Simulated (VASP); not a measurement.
**Co2Ge: how cutoff and mesh change the relaxed cell**

Aim: test the relaxed volume of Co2Ge against cutoff and mesh. The starting structure is a computed structure from the Materials Project. The first relaxation on each setting starts from this cell expanded by 3 % in volume.

Main program and level: VASP 6.6.1; Kohn-Sham DFT with plane waves and PAW; PBEsol.

## (1) Starting point

The structure is hexagonal, space group P6_3/mmc (No. 194). The conventional cell has a = 4.005 Å, b = 4.005 Å, c = 5.015 Å, α = 90.00°, β = 90.00°, γ = 120.00°. Ge has 11 Co at 2.31 to 2.63 Å nearest. Nearest to Co lie 5 Ge at 2.31 to 2.51 Å and 6 Co at 2.63 Å. Co has 8 Co at 2.51 to 2.63 Å and 6 Ge at 2.63 Å nearest. Farther neighbours are not listed.

## (2) Reference relaxation

This run starts from the cell of an earlier relaxation, which isn't shown; the restart sets up the plane waves anew.

Contents of INCAR:

```
SYSTEM = Co2Ge
PREC = Accurate
ENCUT = 450
EDIFF = 1E-06
NELM = 100
ISMEAR = 1
SIGMA = 0.15
LREAL = .FALSE.
ALGO = Normal
GGA = PS
NBANDS = 47
ISPIN = 2
MAGMOM = 0 0 2 2 2 2
LASPH = .TRUE.
LMAXMIX = 4
LORBIT = 11
LWAVE = .FALSE.
LCHARG = .FALSE.
KPAR = 8
IBRION = 2
NSW = 50
ISIF = 3
EDIFFG = -0.006
```

Contents of POSCAR:

```
Co2Ge
1.0
    3.9470045158      0.0000000000      0.0000000000
   -1.9735022580      3.4182061796      0.0000000000
    0.0000000000      0.0000000000      4.9292462949
Ge Co
2 4
Direct
    0.6666666667      0.3333333333      0.7500000000
    0.3333333333      0.6666666667      0.2500000000
    0.3333333333      0.6666666667      0.7500000000
    0.0000000000      0.0000000000      0.0000000000
    0.0000000000      0.0000000000      0.5000000000
    0.6666666667      0.3333333333      0.2500000000
```

Contents of KPOINTS:

```
Automatic mesh
0
Gamma
9 9 6
0 0 0
```

Potentials, in the order of the species: Ge_d and Co (PBE family, release 64).

Launch:

```
$ mpirun -np 8 vasp_std
```

What it wrote:

```text
[banner, memory and clock lines left out]
running    8 mpi-ranks, on    1 nodes
 distrk:  each k-point on    1 cores,    8 groups
 distr:  one band on    1 cores,    1 groups

 POSCAR found type information on POSCAR GeCo
 POSCAR found :  2 types and       6 ions
|                                                                             |
|           W    W    AA    RRRRR   N    N  II  N    N   GGGG   !!!           |
|           W    W   A  A   R    R  NN   N  II  NN   N  G    G  !!!           |
|           W    W  A    A  R    R  N N  N  II  N N  N  G       !!!           |
|           W WW W  AAAAAA  RRRRR   N  N N  II  N  N N  G  GGG   !            |
|           WW  WW  A    A  R   R   N   NN  II  N   NN  G    G                |
|           W    W  A    A  R    R  N    N  II  N    N   GGGG   !!!           |
|                                                                             |
|     For optimal performance we recommend to set                             |
|       NCORE = 2 up to number-of-cores-per-socket                            |
|     NCORE specifies how many cores store one orbital (NPAR=cpu/NCORE).      |
|     This setting can greatly improve the performance of VASP for DFT.       |
|     The default, NCORE=1 might be grossly inefficient on modern             |
|     multi-core architectures or massively parallel machines. Do your        |
|     Unfortunately you need to use the default for GW and RPA                |
|     calculations (for HF NCORE is supported but not extensively tested      |
|     yet).                                                                   |
|                                                                             |

|                                                                             |
|               ----> ADVICE to this user running VASP <----                  |
|                                                                             |
|     You enforced a specific xc type in the INCAR file but a different       |
|     [... a line on the potential file left out ...]
|     I HOPE YOU KNOW WHAT YOU ARE DOING!                                     |
|                                                                             |

 LDA part: xc-table for (Slater+PW92), standard interpolation
 POSCAR, INCAR and KPOINTS ok, starting setup
 FFT: planning ... GRIDC
 FFT: planning ... GRID_SOFT
 FFT: planning ... GRID
 WAVECAR not read
 entering main loop
       N       E                     dE             d eps       ncg     rms          rms(c)
DAV:   1     0.542582957471E+03    0.54258E+03   -0.23869E+04 11095   0.303E+03
DAV:   2     0.486543335829E+02   -0.49393E+03   -0.45723E+03  9031   0.622E+02
DAV:   3    -0.410524568657E+02   -0.89707E+02   -0.85169E+02  9248   0.188E+02
DAV:   4    -0.459638952755E+02   -0.49114E+01   -0.48904E+01 10154   0.524E+01
DAV:   5    -0.460802247610E+02   -0.11633E+00   -0.11631E+00 11805   0.755E+00    0.252E+01
DAV:   6    -0.534868480765E+02   -0.74066E+01   -0.73273E+01 11913   0.968E+01    0.391E+01
DAV:   7    -0.468506881819E+02    0.66362E+01   -0.35455E+01 10012   0.959E+01    0.243E+01
DAV:   8    -0.419025119650E+02    0.49482E+01   -0.11048E+01 10499   0.563E+01    0.900E+00
DAV:   9    -0.418234360721E+02    0.79076E-01   -0.29397E+00 11120   0.211E+01    0.375E+00
DAV:  10    -0.418363123919E+02   -0.12876E-01   -0.64366E-01 10590   0.102E+01    0.304E+00
DAV:  11    -0.418051997057E+02    0.31113E-01   -0.11010E-01 11256   0.536E+00    0.112E+00
DAV:  12    -0.418138247753E+02   -0.86251E-02   -0.26810E-02 10670   0.139E+00    0.638E-01
DAV:  13    -0.418174725829E+02   -0.36478E-02   -0.57142E-03 13114   0.937E-01    0.408E-01
DAV:  14    -0.418191971334E+02   -0.17246E-02   -0.25807E-03 13699   0.471E-01    0.209E-01
DAV:  15    -0.418199267976E+02   -0.72966E-03   -0.98321E-04 12309   0.310E-01    0.131E-01
DAV:  16    -0.418202663564E+02   -0.33956E-03   -0.49808E-04 11241   0.210E-01    0.891E-02
DAV:  17    -0.418204696051E+02   -0.20325E-03   -0.32071E-04 10866   0.168E-01    0.578E-02
DAV:  18    -0.418205749513E+02   -0.10535E-03   -0.32908E-04 10822   0.197E-01    0.375E-02
DAV:  19    -0.418206040079E+02   -0.29057E-04   -0.97964E-05 10615   0.103E-01    0.267E-02
DAV:  20    -0.418206099702E+02   -0.59623E-05   -0.25163E-05 10785   0.457E-02    0.154E-02
DAV:  21    -0.418206104008E+02   -0.43051E-06   -0.58766E-06  9251   0.181E-02
   1 F= -.41820610E+02 E0= -.41820844E+02  d E =-.418206E+02  mag=     0.0009
[...]
2 F= -.41820575E+02 E0= -.41820798E+02  d E =0.356063E-04  mag=     0.0003
[...]
3 F= -.41820620E+02 E0= -.41820848E+02  d E =-.985412E-05  mag=     0.0001
[...]
4 F= -.41820625E+02 E0= -.41820857E+02  d E =-.142026E-04  mag=     0.0001
 curvature:  -0.15 expect dE=-0.485E-05 dE for cont linesearch -0.482E-05
 ZBRENT: interpolating
 opt :   0.4083  next Energy=   -41.820627 (dE=-0.170E-04)
 bond charge predicted
       N       E                     dE             d eps       ncg     rms          rms(c)
DAV:   1    -0.418206421077E+02   -0.16698E-04   -0.20977E-04 10712   0.181E-01    0.329E-02
DAV:   2    -0.418206362318E+02    0.58760E-05   -0.71745E-05 10100   0.112E-01    0.261E-02
DAV:   3    -0.418206435425E+02   -0.73108E-05   -0.42399E-05  9726   0.129E-01    0.543E-02
DAV:   4    -0.418206254651E+02    0.18077E-04   -0.21463E-05  9322   0.993E-02    0.913E-03
DAV:   5    -0.418206243900E+02    0.10750E-05   -0.26044E-06  7344   0.177E-02    0.277E-03
DAV:   6    -0.418206243480E+02    0.42031E-07   -0.26851E-07  4612   0.638E-03
   5 F= -.41820624E+02 E0= -.41820855E+02  d E =-.139472E-04  mag=     0.0000
 curvature:  -0.09 expect dE=-0.132E-05 dE for cont linesearch -0.115E-05
 trial: gam= 0.00000 g(F)=  0.233E-45 g(S)=  0.148E-04 ort =-0.363E-04 (trialstep = 0.882E+00)
 search vector abs. value=  0.148E-04
 reached required accuracy - stopping structural energy minimisation
```

The job ended after 1.9 min (8 MPI ranks of Intel Xeon Platinum 8375C at 2.90GHz (Ice Lake), shared host; peak memory 2.7 GiB; 15 min of CPU time).

The logs omit lines about the potential files and the build; timing stands in the text.

OUTCAR, selected parts (step 2):

```text
ion  position               nearest neighbor table
   1  0.667  0.333  0.750-   3 2.28   3 2.28   3 2.28   6 2.46   6 2.46   5 2.59   4 2.59   4 2.59
                             5 2.59   4 2.59   5 2.59
   2  0.333  0.667  0.250-   6 2.28   6 2.28   6 2.28   3 2.46   3 2.46   5 2.59   4 2.59   5 2.59
                             4 2.59   5 2.59   4 2.59
   3  0.333  0.667  0.750-   1 2.28   1 2.28   1 2.28   2 2.46   2 2.46   4 2.59   5 2.59   5 2.59
                             4 2.59   5 2.59   4 2.59
   4  0.000  0.000  0.000-   5 2.46   5 2.46   3 2.59   1 2.59   6 2.59   2 2.59   1 2.59   6 2.59
                             2 2.59   3 2.59   1 2.59   6 2.59   2 2.59   3 2.59
   5  0.000  0.000  0.500-   4 2.46   4 2.46   3 2.59   1 2.59   6 2.59   2 2.59   1 2.59   6 2.59
                             2 2.59   3 2.59   1 2.59   6 2.59   2 2.59   3 2.59
   6  0.667  0.333  0.250-   2 2.28   2 2.28   2 2.28   1 2.46   1 2.46   4 2.59   5 2.59   4 2.59
                             5 2.59   4 2.59   5 2.59

  LATTYP: Found a hexagonal cell.
 ALAT       =     3.9470045158
 C/A-ratio  =     1.2488575260

 Subroutine GETGRP returns: Found 24 space group operations
 (whereof 12 operations were pure point group operations)

The static configuration has the point symmetry D_3d.
 The point group associated with its full space group is D_6h.

 Found     48 irreducible k-points:

   k-points           NKPTS =     48   k-points in BZ     NKDIM =     48   number of bands    NBANDS=     47

   dimension x,y,z NGX =    28 NGY =   28 NGZ =   36
   dimension x,y,z NGXF=    56 NGYF=   56 NGZF=   72

   ENCUT  =  450.0 eV  33.07 Ry    5.75 a.u.   6.83  6.83  8.53*2*pi/ulx,y,z

   NELECT =      64.0000    total number of electrons

 k-points in reciprocal lattice and weights: Automatic mesh
   0.00000000  0.00000000  0.00000000       0.002
   0.11111111  0.00000000  0.00000000       0.012
   0.22222222  0.00000000  0.00000000       0.012
   0.33333333  0.00000000  0.00000000       0.012
   0.44444444  0.00000000  0.00000000       0.012
   0.11111111  0.11111111  0.00000000       0.012
   0.22222222  0.11111111  0.00000000       0.025
   0.33333333  0.11111111  0.00000000       0.025
   0.44444444  0.11111111  0.00000000       0.012
[...]
0.33333333  0.22222222  0.50000000       0.025
   0.33333333  0.33333333  0.50000000       0.004

 average (electrostatic) potential at core
       1 -67.8833       2 -67.8833       3 -77.1234       4 -77.0741       5 -77.0741
       6 -77.1234

 E-fermi :  10.8473

 spin component 1
 k-point     1 :       0.0000    0.0000    0.0000
  band No.  band energies     occupation
    ...
     26      10.3773      1.00004
     27      10.3773      1.00004
     28      10.4634      1.00089
     29      10.4634      1.00089
     30      10.7049      1.01900
     31      11.1555     -0.00668
     32      11.1555     -0.00668
     33      11.8757     -0.00000
     34      13.8801      0.00000
     35      14.4329      0.00000
    ...

 k-point     2 :       0.1111    0.0000    0.0000
  band No.  band energies     occupation
    ...
     26      10.3521      1.00002
     27      10.3560      1.00002
     28      10.3611      1.00002
     29      10.3794      1.00005
     30      10.7532      0.93171
     31      11.0866     -0.02328
     32      11.1340     -0.01054
     33      11.8105     -0.00000
     34      12.9182     -0.00000
     35      13.2809     -0.00000
    ...

 k-point     3 :       0.2222    0.0000    0.0000
  band No.  band energies     occupation
    ...
     26      10.0678      1.00000
     27      10.2336      1.00000
     28      10.2770      1.00000
     29      10.3606      1.00002
     30      10.7242      0.99511
     31      10.9289      0.10665
     32      11.0954     -0.02060
     33      11.6128     -0.00000
     34      11.6500     -0.00000
     35      12.0562     -0.00000
    ...

 k-point     4 :       0.3333    0.0000    0.0000
  band No.  band energies     occupation
    ...
     28      10.2104      1.00000
     29      10.3041      1.00000
     30      10.5320      1.00568
     31      10.8102      0.70243
     32      10.8161      0.67185
     33      11.0773     -0.02613
     34      11.0782     -0.02586
     35      11.4259     -0.00000
     36      13.0949     -0.00000
     37      13.8372     -0.00000
    ...

 k-point     5 :       0.4444    0.0000    0.0000
  band No.  band energies     occupation
    ...
     29      10.2788      1.00000
     30      10.3164      1.00000
     31      10.4714      1.00113
     32      10.5521      1.00886
     33      10.7225      0.99779
     34      11.0796     -0.02542
     35      11.2223     -0.00116
     36      12.6870     -0.00000
     37      13.5835     -0.00000
     38      15.0903      0.00000
    ...

 k-point     6 :       0.1111    0.1111    0.0000
  band No.  band energies     occupation
    ...
     26      10.1868      1.00000
     27      10.2536      1.00000
     28      10.3167      1.00000
     29      10.3582      1.00002
     30      10.7473      0.94764
     31      10.9650      0.01390
     32      11.1044     -0.01794
     33      11.7130     -0.00000
     34      12.0948     -0.00000
     35      12.1079     -0.00000
    ...

  Total        0.0285786      0.0285786      0.0142248     -0.0000000      0.0000000      0.0000000
  in kB        0.6889427      0.6889427      0.3429170     -0.0000000      0.0000000      0.0000000
  external PRESSURE =       0.5736008 kB  Pullay stress =       0.0000000 kB

  energy-cutoff  :      450.00
  volume of cell :       66.46
      direct lattice vectors                 reciprocal lattice vectors
     3.946220169  0.000000000  0.000000000     0.253407047  0.146304627 -0.000000000
    -1.973110084  3.417526915  0.000000000    -0.000000000  0.292609254 -0.000000000
     0.000000000  0.000000000  4.928049425    -0.000000000 -0.000000000  0.202920043

 POSITION                                       TOTAL-FORCE (eV/Angst)
 -----------------------------------------------------------------------------------
      1.97311      1.13918      3.69604         0.000000     -0.000000     -0.000000
     -0.00000      2.27835      1.23201        -0.000000      0.000000      0.000000
     -0.00000      2.27835      3.69604        -0.000000     -0.000000      0.000000
      0.00000      0.00000      0.00000        -0.000000     -0.000000      0.000000
      0.00000      0.00000      2.46402        -0.000000     -0.000000      0.000000
      1.97311      1.13918      1.23201        -0.000000     -0.000000      0.000000
 -----------------------------------------------------------------------------------
    total drift:                               -0.000000      0.000000      0.000000

  FREE ENERGIE OF THE ION-ELECTRON SYSTEM (eV)
  ---------------------------------------------------
  free  energy   TOTEN  =       -41.8206243480 eV

  energy  without entropy=      -41.8213152676  energy(sigma->0) =      -41.82085465

 reached required accuracy - stopping structural energy minimisation

 total charge
# of ion       s       p       d       tot
------------------------------------------
    1        1.090   1.336  10.162  12.587
    2        1.090   1.336  10.162  12.587
    3        0.457   0.554   7.562   8.573
    4        0.402   0.508   7.426   8.336
    5        0.402   0.508   7.426   8.336
    6        0.457   0.554   7.562   8.573
--------------------------------------------------
tot          3.898   4.795  50.299  58.992

 magnetization (x)
# of ion       s       p       d       tot
------------------------------------------
    1       -0.000  -0.000  -0.000  -0.000
    2       -0.000  -0.000  -0.000  -0.000
    3       -0.000   0.000   0.000   0.000
    4       -0.000  -0.000   0.000   0.000
    5       -0.000  -0.000   0.000   0.000
    6       -0.000   0.000   0.000   0.000
--------------------------------------------------
tot         -0.000  -0.000   0.000   0.000

[... 6 further parts left out ...]
```

The moments of the start collapse, so the state is non-magnetic; other starts or orders were not tried. The PAW data sets were made with PBE, which is usual practice but a small mismatch for other functionals. The run keeps the 24 symmetry operations of its start, so it cannot find a distortion of lower symmetry.

The reference relaxation ends at 11.077 Å³ an atom.

## (3) Relaxation with a cutoff of 310 eV

Against step 2 the input has ENCUT = 310. This run starts from the cell of an earlier relaxation, which isn't shown; the restart sets up the plane waves anew.

INCAR, as its differences from that of step 2:

```diff
@@ -2,3 +2,3 @@
 PREC = Accurate
-ENCUT = 450
+ENCUT = 310
 EDIFF = 1E-06
```

POSCAR, as its differences from that of step 2:

```diff
@@ -2,5 +2,5 @@
 1.0
-    3.9470045158      0.0000000000      0.0000000000
-   -1.9735022580      3.4182061796      0.0000000000
-    0.0000000000      0.0000000000      4.9292462949
+    3.9466670300      0.0000000000      0.0000000000
+   -1.9733335150      3.4179139083      0.0000000000
+    0.0000000000      0.0000000000      4.9281180149
 Ge Co
```

KPOINTS is that of step 2.

Launch:

```
$ mpirun -np 8 vasp_std
```

What it wrote:

```text
[banner, memory and clock lines left out]
running    8 mpi-ranks, on    1 nodes
[...]
[... a notice as in an earlier step ...]

 [... a notice as in an earlier step ...]

 LDA part: xc-table for (Slater+PW92), standard interpolation
 POSCAR, INCAR and KPOINTS ok, starting setup
[...]
entering main loop
       N       E                     dE             d eps       ncg     rms          rms(c)
DAV:   1     0.458751609106E+03    0.45875E+03   -0.18575E+04 11035   0.242E+03
DAV:   2     0.293783155523E+02   -0.42937E+03   -0.39860E+03  9024   0.525E+02
DAV:   3    -0.428558016135E+02   -0.72234E+02   -0.69373E+02  9521   0.157E+02
DAV:   4    -0.459963479066E+02   -0.31405E+01   -0.31332E+01 10160   0.405E+01
[...]
DAV:  20    -0.418550655979E+02   -0.64127E-05   -0.18865E-05 10511   0.419E-02    0.144E-02
DAV:  21    -0.418550666118E+02   -0.10140E-05   -0.57362E-06  8952   0.172E-02    0.762E-03
DAV:  22    -0.418550665543E+02    0.57531E-07   -0.91812E-07  5429   0.795E-03
[...]
DAV:   8    -0.418550194617E+02    0.30446E-06   -0.87316E-07  5310   0.120E-02
   2 F= -.41855019E+02 E0= -.41855241E+02  d E =0.470926E-04  mag=     0.0002
 trial-energy change:    0.000047  1 .order    0.000018   -0.000221    0.000256
 step:   0.3758(harm=  0.4631)  dis= 0.00000  next Energy=   -41.855106 (dE=-0.399E-04)
[...]
N       E                     dE             d eps       ncg     rms          rms(c)
DAV:   1    -0.418566904436E+02   -0.16707E-02   -0.18270E-02 10619   0.164E+00    0.304E-01
DAV:   2    -0.418562320807E+02    0.45836E-03   -0.62037E-03 10070   0.101E+00    0.271E-01
DAV:   3    -0.418571384653E+02   -0.90638E-03   -0.42493E-03 10498   0.126E+00    0.554E-01
DAV:   4    -0.418552232873E+02    0.19152E-02   -0.20065E-03 10422   0.949E-01    0.807E-02
DAV:   5    -0.418551222611E+02    0.10103E-03   -0.23851E-04 11329   0.151E-01    0.269E-02
DAV:   6    -0.418551121193E+02    0.10142E-04   -0.18869E-05 11014   0.546E-02    0.120E-02
DAV:   7    -0.418551110568E+02    0.10625E-05   -0.42409E-06  9030   0.214E-02    0.289E-03
DAV:   8    -0.418551111194E+02   -0.62537E-07   -0.39943E-07  4722   0.765E-03
   3 F= -.41855111E+02 E0= -.41855347E+02  d E =-.445651E-04  mag=     0.0001
[...]
reached required accuracy - stopping structural energy minimisation
```

The job ended after 68 s (8 MPI ranks; peak memory 1.9 GiB; 9 min of CPU time).

OUTCAR, selected parts (step 3):

```text
  Total        0.0154017      0.0154017      0.0031603      0.0000000     -0.0000000      0.0000000
  in kB        0.3715199      0.3715199      0.0762330      0.0000000     -0.0000000      0.0000000
  external PRESSURE =       0.2730909 kB  Pullay stress =       0.0000000 kB

 POSITION                                       TOTAL-FORCE (eV/Angst)
 -----------------------------------------------------------------------------------
      1.97276      1.13898      3.69502         0.000000      0.000000     -0.000000
     -0.00000      2.27795      1.23167        -0.000000     -0.000000      0.000000
     -0.00000      2.27795      3.69502         0.000000      0.000000      0.000000
      0.00000      0.00000      0.00000         0.000000     -0.000000      0.000000
      0.00000     -0.00000      2.46335         0.000000      0.000000      0.000000
      1.97276      1.13898      1.23167         0.000000     -0.000000      0.000000
 -----------------------------------------------------------------------------------
    total drift:                                0.000000      0.000000      0.000000

  FREE ENERGIE OF THE ION-ELECTRON SYSTEM (eV)
  ---------------------------------------------------
  free  energy   TOTEN  =       -41.8551111194 eV

  energy  without entropy=      -41.8558195461  energy(sigma->0) =      -41.85534726

 magnetization (x)
# of ion       s       p       d       tot
------------------------------------------
    1       -0.000  -0.000  -0.000  -0.000
    2       -0.000  -0.000  -0.000  -0.000
    3        0.000   0.000   0.000   0.000
    4       -0.000  -0.000   0.000   0.000
    5       -0.000  -0.000   0.000   0.000
    6        0.000   0.000   0.000   0.000
--------------------------------------------------
tot         -0.000  -0.000   0.000   0.000

[... 2 parts as in an earlier step ...]

[... 2 further parts left out ...]
[key lines of the parts left out:]
E-fermi :  10.8650
```

With a cutoff of 310 eV the cell ends at 11.070 Å³ an atom, -0.06 % from the reference.

(Part 1 of 2 ends here.)

[Lines on the potential files, build, host, timing and source positions are cut from VASP's logs without a mark.]

[Logs are printed without paths, hosts, clocks, repeated set-up lines and the standing remarks that a program may print on its own settings, such as how far it seeks lower states.]

[Hosts, paths, dates, database ids (printed as entryN), source tags and the programs' standing remarks are cut or masked in the printed files.]
